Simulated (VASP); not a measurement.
# Si (P6_3/mmc) in VASP: a series of runs

The runs below take Si through single point, with PBE.

All numbers are computed with VASP 6.6.1; they aren't measurements. Logs are shortened: lines on timing, memory, paths and dates and some standing lists are left out, and cuts for length are marked.

**1. The cell of the first run**

The structure is hexagonal, space group P6_3/mmc (No. 194). Conventional cell: a = 3.678 Å, b = 3.678 Å, c = 6.537 Å, α = 90.00°, β = 90.00°, γ = 120.00°. Si (site symmetry 3m) has 4 Si at 2.29 to 2.41 Å within 3.0 Å.

**2. Single point, PBE (biaxial strain in the a-b plane: -4.5 %)**

Contents of INCAR:

```
PREC = Accurate
ENCUT = 520
EDIFF = 1E-6
ISMEAR = 0
SIGMA = 0.02
LREAL = F
LASPH = T
NELM = 80
ALGO = Normal
ISIF = 2
LWAVE = F
LCHARG = F
GGA = PE
NBANDS = 16
```

Contents of KPOINTS:

```
regular mesh
0
Gamma
  12 12 6
```

Contents of POSCAR:

```
Si
1.0
    3.6779729980      0.0000000000      0.0000000000
   -1.8389864990      3.1852180507      0.0000000000
    0.0000000000      0.0000000000      6.5368783395
Si
4
Direct
    0.3333333333      0.6666666667      0.0658639950
    0.6666666667      0.3333333333      0.5658639950
    0.3333333333      0.6666666667      0.4341360050
    0.6666666667      0.3333333333      0.9341360050
```

Potentials or basis: VASP PAW PBE potentials, release 64 (Si).

Command:

```
$ cat potpaw_PBE.64/Si/POTCAR > POTCAR
$ mpirun -np 1 vasp_std > vasp.out
```

OUTCAR:

```text
PREC = Accurate
   ENCUT = 520
   EDIFF = 1E-6
   ISMEAR = 0
   LREAL = F
   LASPH = T
   NELM = 80
   ISIF = 2
   GGA = PE

 ion  position               nearest neighbor table
   1  0.333  0.667  0.066-   4 2.29   4 2.29   4 2.29   3 2.41
   2  0.667  0.333  0.566-   3 2.29   3 2.29   3 2.29   4 2.41
   3  0.333  0.667  0.434-   2 2.29   2 2.29   2 2.29   1 2.41
   4  0.667  0.333  0.934-   1 2.29   1 2.29   1 2.29   2 2.41

  LATTYP: Found a hexagonal cell.
 ALAT       =     3.6779729980
 C/A-ratio  =     1.7773046031

  Lattice vectors:

 A1 = (   3.6779729980,   0.0000000000,   0.0000000000)
 A2 = (  -1.8389864990,   3.1852180507,   0.0000000000)
 A3 = (   0.0000000000,   0.0000000000,   6.5368783395)

Analysis of symmetry for initial positions (statically):
=====================================================================
 Subroutine PRICEL returns:
 Original cell was already a primitive cell.

 Routine SETGRP: Setting up the symmetry group for a
 hexagonal supercell.

 Subroutine GETGRP returns: Found 24 space group operations
 (whereof 12 operations were pure point group operations)
 out of a pool of 24 trial point group operations.

The static configuration has the point symmetry D_3d.
 The point group associated with its full space group is D_6h.

Analysis of symmetry for dynamics (positions and initial velocities):
=====================================================================
 Subroutine PRICEL returns:
 Original cell was already a primitive cell.

 Routine SETGRP: Setting up the symmetry group for a
 hexagonal supercell.

 Subroutine GETGRP returns: Found 24 space group operations
 (whereof 12 operations were pure point group operations)
 out of a pool of 24 trial point group operations.

The dynamic configuration has the point symmetry D_3d.
 The point group associated with its full space group is D_6h.

 Subroutine INISYM returns: Found 24 space group operations
 (whereof 12 operations are pure point group operations),
 and found     1 'primitive' translations

----------------------------------------------------------------------------------------

                                     Primitive cell

  volume of cell :      76.5805

  direct lattice vectors                    reciprocal lattice vectors
     3.677972998  0.000000000  0.000000000     0.271888891  0.156975124  0.000000000
    -1.838986499  3.185218051  0.000000000     0.000000000  0.313950249  0.000000000
     0.000000000  0.000000000  6.536878340     0.000000000  0.000000000  0.152978218

  length of vectors
     3.677972998  3.677972998  6.536878340     0.313950249  0.313950249  0.152978218

  position of ions in fractional coordinates (direct lattice)
     0.333333333  0.666666667  0.065863995
     0.666666667  0.333333333  0.565863995
     0.333333333  0.666666667  0.434136005
     0.666666667  0.333333333  0.934136005

  ion indices of the primitive-cell ions
   primitive index   ion index
                 1           1
                 2           2
                 3           3
                 4           4

----------------------------------------------------------------------------------------

 KPOINTS: regular mesh

Automatic generation of k-mesh.
 Grid dimensions read from file:
 generate k-points for:   12   12    6

 Generating k-lattice:

  Cartesian coordinates                     Fractional coordinates (reciprocal lattice)
     0.022657408  0.013081260  0.000000000     0.083333333 -0.000000000  0.000000000
     0.000000000  0.026162521  0.000000000     0.000000000  0.083333333  0.000000000
     0.000000000  0.000000000  0.025496370     0.000000000  0.000000000  0.166666667

  Length of vectors
     0.026162521  0.026162521  0.025496370

  Shift w.r.t. Gamma in fractional coordinates (k-lattice)
     0.000000000  0.000000000  0.000000000

 Subroutine IBZKPT returns following result:
 ===========================================

 Found     76 irreducible k-points:

 Following reciprocal coordinates:
            Coordinates               Weight
  0.000000  0.000000  0.000000      1.000000
  0.083333  0.000000  0.000000      6.000000
  0.166667  0.000000  0.000000      6.000000
  0.250000  0.000000  0.000000      6.000000
  0.333333 -0.000000  0.000000      6.000000
  0.416667  0.000000  0.000000      6.000000
[... 16 lines left out ...]
  0.250000  0.000000  0.166667     12.000000
  0.333333 -0.000000  0.166667     12.000000
 [... further k-points ...]
   k-points           NKPTS =     76   k-points in BZ     NKDIM =     76   number of bands    NBANDS=     16
   number of dos      NEDOS =    301   number of ions     NIONS =      4
   total plane-waves  NPLWV =  39200
   dimension x,y,z NGX =    28 NGY =   28 NGZ =   50
   dimension x,y,z NGXF=    56 NGYF=   56 NGZF=  100
   ions per type =               4
   NGX,Y,Z   is equivalent  to a cutoff of  12.66, 12.66, 12.72 a.u.
   NGXF,Y,Z  is equivalent  to a cutoff of  25.31, 25.31, 25.43 a.u.
 SYSTEM =  unknown system
   PREC   = accura    normal or accurate (medium, high low for compatibility)
   ISTART =      0    job   : 0-new  1-cont  2-samecut
   ICHARG =      2    charge: 1-file 2-atom 10-const
   ISPIN  =      1    spin polarized calculation?
   LNONCOLLINEAR =      F non collinear calculations
   LSORBIT =      F    spin-orbit coupling
   LASPH  =      T    aspherical Exc in radial PAW
   ENCUT  =  520.0 eV  38.22 Ry    6.18 a.u.   6.84  6.84 12.15*2*pi/ulx,y,z
   NELM   =     80;   NELMIN=  2; NELMDL= -5     # of ELM steps
   EDIFF  = 0.1E-05   stopping-criterion for ELM
   LREAL  =      F    real-space projection
   EDIFFG = 0.1E-04   stopping-criterion for IOM
   NSW    =      0    number of steps for IOM
   IBRION =     -1    ionic relax: 0-MD 1-quasi-New 2-CG
   NFREE  =      0    steps in history (QN), initial steepest desc. (CG)
   ISIF   =      2    stress and relaxation
   ISYM   =      2    0-nonsym 1-usesym 2-fastsym
   POTIM  = 0.5000    time-step for ionic-motion
   TEBEG  =    0.0;   TEEND  =   0.0 temperature during run
   PSTRESS=    0.0 pullay stress
   NELECT =      16.0000    total number of electrons
   NUPDOWN=      -1.0000    fix difference up-down
   EMIN   =  10.00;   EMAX   =-10.00  energy-range for DOS
   EFERMI =   0.00;   METHOD = LEGACY
   ISMEAR =     0;   SIGMA  =   0.02  broadening in eV -4-tet -1-fermi 0-gaus
   EFERMI_NEDOS =   21; number of points for ismear=-14 and -15
   IALGO  =     38    algorithm
   IMIX   =      4    mixing-type and parameters
     AMIX     =   0.40;   BMIX     =  1.00
     AMIX_MAG =   1.60;   BMIX_MAG =  1.00
  volume/ion in A,a.u.               =      19.15       129.20
  Fermi-wavevector in a.u.,A,eV,Ry     =   0.971424  1.835725 12.839334  0.943664
  Thomas-Fermi vector in A             =   2.101640
   LORBIT       =      0    0 simple, 1 ext, 2 COOP (PROOUT), +10 PAW based schemes
   GGA     = PE    functional components
   LHFCALC =     F    Hartree Fock is set to
   AEXX    =    0.0000 exact exchange contribution
   IVDW    =     0    specifies the selected vdW correction
   LEPSILON=     F    determine dielectric tensor
   LRPA    =     F    only Hartree local field effects (RPA)
 non-spin polarized calculation
 Gauss-broadening in eV      SIGMA  =   0.02
  energy-cutoff  :      520.00
  volume of cell :       76.58
 maximum number of plane-waves:      2083
 NGX is ok and might be reduce to    28
   NGX = 13   NGY = 13   NGZ = 25

 number of electron      16.0000001 magnetization

 Free energy of the ion-electron system (eV)
  ---------------------------------------------------
  ext. energy  EPLUGINS =         0.00000000
  ---------------------------------------------------
  free energy    TOTEN  =       -21.39936959 eV

  energy without entropy =      -21.39936959  energy(sigma->0) =      -21.39936959

 E-fermi :   6.8115     XC(G=0):  -9.5913

 val. band max:        6.7231669657   @ k =   0.0000   0.0000   0.0000
 cond. band min:       7.0556352195   @ k =   0.4167   0.0000   0.3333
 fundamental gap:      0.3324682538
 Fermi energy:         6.8114713417

 k-point     1 :       0.0000    0.0000    0.0000
  band No.  band energies     occupation
      1      -5.9984      2.00000
      2      -3.9944      2.00000
      3      -0.9695      2.00000
      4       5.4394      2.00000
      5       5.4394      2.00000
      6       5.7886      2.00000
[... 8 lines left out ...]
     15      11.0580      0.00000
     16      12.8049      0.00000

 k-point     2 :       0.0833    0.0000    0.0000
  band No.  band energies     occupation
      1      -5.9086      2.00000
      2      -3.9034      2.00000
      3      -0.9076      2.00000
      4       4.7097      2.00000
      5       5.2376      2.00000
      6       5.7300      2.00000
[... 8 lines left out ...]
     15      11.7120      0.00000
     16      12.1644      0.00000

 k-point     3 :       0.1667    0.0000    0.0000
  band No.  band energies     occupation
      1      -5.6412      2.00000
      2      -3.6319      2.00000
      3      -0.7419      2.00000
      4       3.3832      2.00000
      5       4.7730      2.00000
      6       4.8016      2.00000
[... 8 lines left out ...]
     15      12.1158      0.00000
     16      12.5203      0.00000

 k-point     4 :       0.2500    0.0000    0.0000
  band No.  band energies     occupation
      1      -5.2035      2.00000
      2      -3.1862      2.00000
      3      -0.5721      2.00000
      4       2.1347      2.00000
      5       3.3485      2.00000
      6       4.3521      2.00000
[... 8 lines left out ...]
     15      13.0545      0.00000
     16      13.3660      0.00000
[... 324 lines left out ...]
 k-point    22 :       0.1667    0.0000    0.1667
  band No.  band energies     occupation
      1      -5.5591      2.00000
      2      -3.8957      2.00000
      3      -0.3235      2.00000
      4       3.4599      2.00000
      5       4.3269      2.00000
      6       4.8655      2.00000
[... 8 lines left out ...]
     15      11.9231      0.00000
     16      12.7214      0.00000

 k-point    23 :       0.2500    0.0000    0.1667
  band No.  band energies     occupation
      1      -5.1218      2.00000
      2      -3.4567      2.00000
      3      -0.1805      2.00000
      4       2.2439      2.00000
      5       3.0647      2.00000
      6       4.4172      2.00000
[... 8 lines left out ...]
     15      13.0424      0.00000
     16      13.2781      0.00000

 k-point    24 :       0.3333   -0.0000    0.1667
  band No.  band energies     occupation
      1      -4.5343      2.00000
      2      -2.8699      2.00000
      3      -0.4491      2.00000
      4       1.6422      2.00000
      5       1.7637      2.00000
      6       4.0595      2.00000
[... 8 lines left out ...]
     15      14.1917      0.00000
     16      14.2038      0.00000

 [... further k-points ...]

------------------------ aborting loop because EDIFF is reached ----------------------------------------

  FORCE on cell =-STRESS in cart. coord.  units (eV):
  Direction    XX          YY          ZZ          XY          YZ          ZX
  --------------------------------------------------------------------------------------
  -------------------------------------------------------------------------------------
  Total        5.5154240      5.5154240     -1.4418787      0.0000000     -0.0000000      0.0000000
  in kB      115.3908526    115.3908526    -30.1662406      0.0000000     -0.0000000      0.0000000
  external PRESSURE =      66.8718215 kB  Pullay stress =       0.0000000 kB

 VOLUME and BASIS-vectors are now :
 -----------------------------------------------------------------------------
  energy-cutoff  :      520.00
  volume of cell :       76.58
      direct lattice vectors                 reciprocal lattice vectors
     3.677972998  0.000000000  0.000000000     0.271888891  0.156975124  0.000000000
    -1.838986499  3.185218051  0.000000000     0.000000000  0.313950249  0.000000000
     0.000000000  0.000000000  6.536878340     0.000000000  0.000000000  0.152978218

 POSITION                                       TOTAL-FORCE (eV/Angst)
 -----------------------------------------------------------------------------------
     -0.00000      2.12348      0.43054         0.000000     -0.000000      0.347312
      1.83899      1.06174      3.69898        -0.000000     -0.000000      0.347312
     -0.00000      2.12348      2.83789         0.000000      0.000000     -0.347312
      1.83899      1.06174      6.10633        -0.000000      0.000000     -0.347312
 -----------------------------------------------------------------------------------
    total drift:                               -0.000000      0.000000     -0.000000

  FREE ENERGIE OF THE ION-ELECTRON SYSTEM (eV)
  ---------------------------------------------------
  free  energy   TOTEN  =       -21.3993695925 eV

  energy  without entropy=      -21.3993695925  energy(sigma->0) =      -21.39936959
```

Wall time 1.7 min (1 thread of Intel Xeon 8259CL, shared host); peak memory 0.22 GiB.

What came out:

* Free energy: -21.3994 eV
* Pressure: 6.7 GPa
* Largest force: 0.347 eV/Å
* Band gap on the k mesh: 0.33 eV, indirect (least direct gap 1.08 eV)

Forces on the atoms (eV/Å):
```
Si   0.000  0.000  0.347
Si   0.000  0.000  0.347
Si   0.000  0.000 -0.347
Si   0.000  0.000 -0.347
```

Caveat: the cell differs from its parent crystal (biaxial strain in the a-b plane: -4.5 %).

**3. Single point, PBE (biaxial strain in the a-b plane: -3.0 %, then relaxed in part)**

Contents of INCAR:

```
SYSTEM = Si
  PREC = Accurate
  ENCUT = 520
  EDIFF = 1E-6
  ISMEAR = 0
  SIGMA = 0.02
  LREAL = .False.
  LASPH = .True.
  NELM = 60
  ALGO = Normal
  ISIF = 2
  LWAVE = .False.
  LCHARG = .False.
  GGA = PE
  NBANDS = 16
```

Contents of KPOINTS:

```
Automatic mesh
0
Gamma
  12 12 6
  0 0 0
```

Contents of POSCAR:

```
Si
1.0
    3.7357422074      0.0000000000      0.0000000000
   -1.8678711037      3.2352476536      0.0000000000
    0.0000000000      0.0000000000      6.4369247337
Si
4
Direct
    0.3333333333      0.6666666667      0.0658639950
    0.6666666667      0.3333333333      0.5658639950
    0.3333333333      0.6666666667      0.4341360050
    0.6666666667      0.3333333333      0.9341360050
```

Potentials or basis: VASP PAW PBE potentials, release 64 (Si).

Command:

```
$ cat potpaw_PBE.64/Si/POTCAR > POTCAR
$ mpirun -np 1 vasp_std > vasp.out
```

OUTCAR:

```text
SYSTEM = Si
   PREC = Accurate
   ENCUT = 520
   EDIFF = 1E-6
   ISMEAR = 0
   LREAL = .False.
   LASPH = .True.
   NELM = 60
   ISIF = 2
   GGA = PE

 ion  position               nearest neighbor table
   1  0.333  0.667  0.066-   4 2.32   4 2.32   4 2.32   3 2.37
   2  0.667  0.333  0.566-   3 2.32   3 2.32   3 2.32   4 2.37
   3  0.333  0.667  0.434-   2 2.32   2 2.32   2 2.32   1 2.37
   4  0.667  0.333  0.934-   1 2.32   1 2.32   1 2.32   2 2.37

  LATTYP: Found a hexagonal cell.
 ALAT       =     3.7357422074
 C/A-ratio  =     1.7230644879

[... 649 lines left out ...]

 [... further k-points ...]
[... 5 lines left out ...]
  --------------------------------------------------------------------------------------
  -------------------------------------------------------------------------------------
  Total        3.4546492      3.4546492     -0.0532215      0.0000000      0.0000000      0.0000000
  in kB       71.1461943     71.1461943     -1.0960607      0.0000000      0.0000000      0.0000000
  external PRESSURE =      47.0654426 kB  Pullay stress =       0.0000000 kB

 VOLUME and BASIS-vectors are now :
 -----------------------------------------------------------------------------
  energy-cutoff  :      520.00
  volume of cell :       77.80
      direct lattice vectors                 reciprocal lattice vectors
     3.735742207  0.000000000  0.000000000     0.267684424  0.154547674  0.000000000
    -1.867871104  3.235247654  0.000000000     0.000000000  0.309095348  0.000000000
     0.000000000  0.000000000  6.436924734     0.000000000  0.000000000  0.155353689

 POSITION                                       TOTAL-FORCE (eV/Angst)
 -----------------------------------------------------------------------------------
     -0.00000      2.15683      0.42396        -0.000000     -0.000000     -0.009385
      1.86787      1.07842      3.64242         0.000000     -0.000000     -0.009385
     -0.00000      2.15683      2.79450         0.000000     -0.000000      0.009385
      1.86787      1.07842      6.01296        -0.000000      0.000000      0.009385
 -----------------------------------------------------------------------------------
    total drift:                               -0.000000      0.000000     -0.000000

  FREE ENERGIE OF THE ION-ELECTRON SYSTEM (eV)
  ---------------------------------------------------
  free  energy   TOTEN  =       -21.5508241616 eV

  energy  without entropy=      -21.5508241616  energy(sigma->0) =      -21.55082416
```

Wall time 96 s (1 thread of Intel Xeon 8259CL, shared host); peak memory 0.22 GiB.

What came out:

- Free energy: -21.5508 eV
- Pressure: 4.7 GPa
- Largest force: 0.009 eV/Å
- Band gap on the k mesh: 0.44 eV, indirect (least direct gap 1.51 eV)

Forces in eV/Å, atoms in the order of the input:
```
Si   0.000  0.000 -0.009
Si   0.000  0.000 -0.009
Si   0.000  0.000  0.009
Si   0.000  0.000  0.009
```

Stress tensor (GPa, compression positive):
```
 7.11  0.00  0.00
 0.00  7.11  0.00
 0.00  0.00 -0.11
```

Caveat: the cell differs from its parent crystal (biaxial strain in the a-b plane: -3.0 %, then relaxed in part). A k mesh can miss the band edges.

**4. Single point, PBE (biaxial strain in the a-b plane: -3.0 %)**

Contents of INCAR:

```
ALGO = Normal
EDIFF = 1E-7
ENCUT = 520
GGA = PE
ISIF = 2
ISMEAR = 0
LASPH = True
LCHARG = False
LREAL = False
LWAVE = False
NBANDS = 16
NELM = 60
PREC = Accurate
SIGMA = 0.02
```

Contents of KPOINTS:

```
k-points
0
Gamma
  12 12 6
```

Contents of POSCAR:

```
Si
1.0
    3.7357422074      0.0000000000      0.0000000000
   -1.8678711037      3.2352476536      0.0000000000
    0.0000000000      0.0000000000      6.4795931349
Si
4
Direct
    0.3333333333      0.6666666667      0.0643212330
    0.6666666667      0.3333333333      0.5643212330
    0.3333333333      0.6666666667      0.4356787670
    0.6666666667      0.3333333333      0.9356787670
```

Command:

```
$ cat potpaw_PBE.64/Si/POTCAR > POTCAR
$ mpirun -np 1 vasp_std > vasp.out
```

Wall time 1.8 min (1 thread of Intel Xeon 8259CL, shared host); peak memory 0.21 GiB.

It converged, with:

- Free energy: -21.5408 eV
- Pressure: 4.2 GPa
- Largest force: 0.305 eV/Å
- Band gap on the k mesh: 0.51 eV, indirect (least direct gap 1.52 eV)

Forces in eV/Å, atoms in the order of the input:
```
Si   0.000  0.000  0.305
Si   0.000  0.000  0.305
Si   0.000  0.000 -0.305
Si   0.000  0.000 -0.305
```

Stress tensor (GPa, compression positive):
```
 7.49  0.00  0.00
 0.00  7.49  0.00
 0.00  0.00 -2.36
```

Levels at points of the mesh, in eV from the valence-band top:
```csv
k point,band 4,band 5,band 6,band 7,band 8,band 9,band 10,band 11,band 12,band 13
"(0.00, 0.00, 0.00)",-1.34,-1.34,-0.63,0.00,0.00,1.52,1.60,2.19,2.19,4.03
"(0.50, 0.00, 0.00)",-6.29,-4.81,-3.13,-3.00,-1.56,0.52,2.29,2.69,3.19,3.78
"(0.00, 0.00, 0.50)",-4.62,-0.80,-0.80,-0.80,-0.80,2.23,2.23,3.08,3.08,3.08
"(0.50, 0.00, 0.50)",-7.45,-2.74,-2.74,-2.42,-2.42,0.76,0.76,1.47,1.47,5.53
```

Caveat: the cell differs from its parent crystal (biaxial strain in the a-b plane: -3.0 %).

**5. Summary**

| cell | gap on the mesh (eV) | pressure (GPa) | largest force (eV/Å) |
| --- | --- | --- | --- |
| a = 3.678, b = 3.678, c = 6.537 Å, angles 90.0, 90.0, 120.0°, 4 atoms | 0.33 | 6.7 | 0.35 |
| a = 3.736, b = 3.736, c = 6.437 Å, angles 90.0, 90.0, 120.0°, 4 atoms | 0.44 | 4.7 | 0.01 |
| a = 3.736, b = 3.736, c = 6.480 Å, angles 90.0, 90.0, 120.0°, 4 atoms | 0.51 | 4.2 | 0.31 |

Alike in all rows: task single point; level PBE; potentials or basis VASP PAW PBE potentials, release 64 (Si); no spin polarisation; k mesh 12 × 12 × 6; cutoff (eV) 520; smearing gaussian 0.02 eV.

Absolute energies hang on the potentials; compare differences alone.
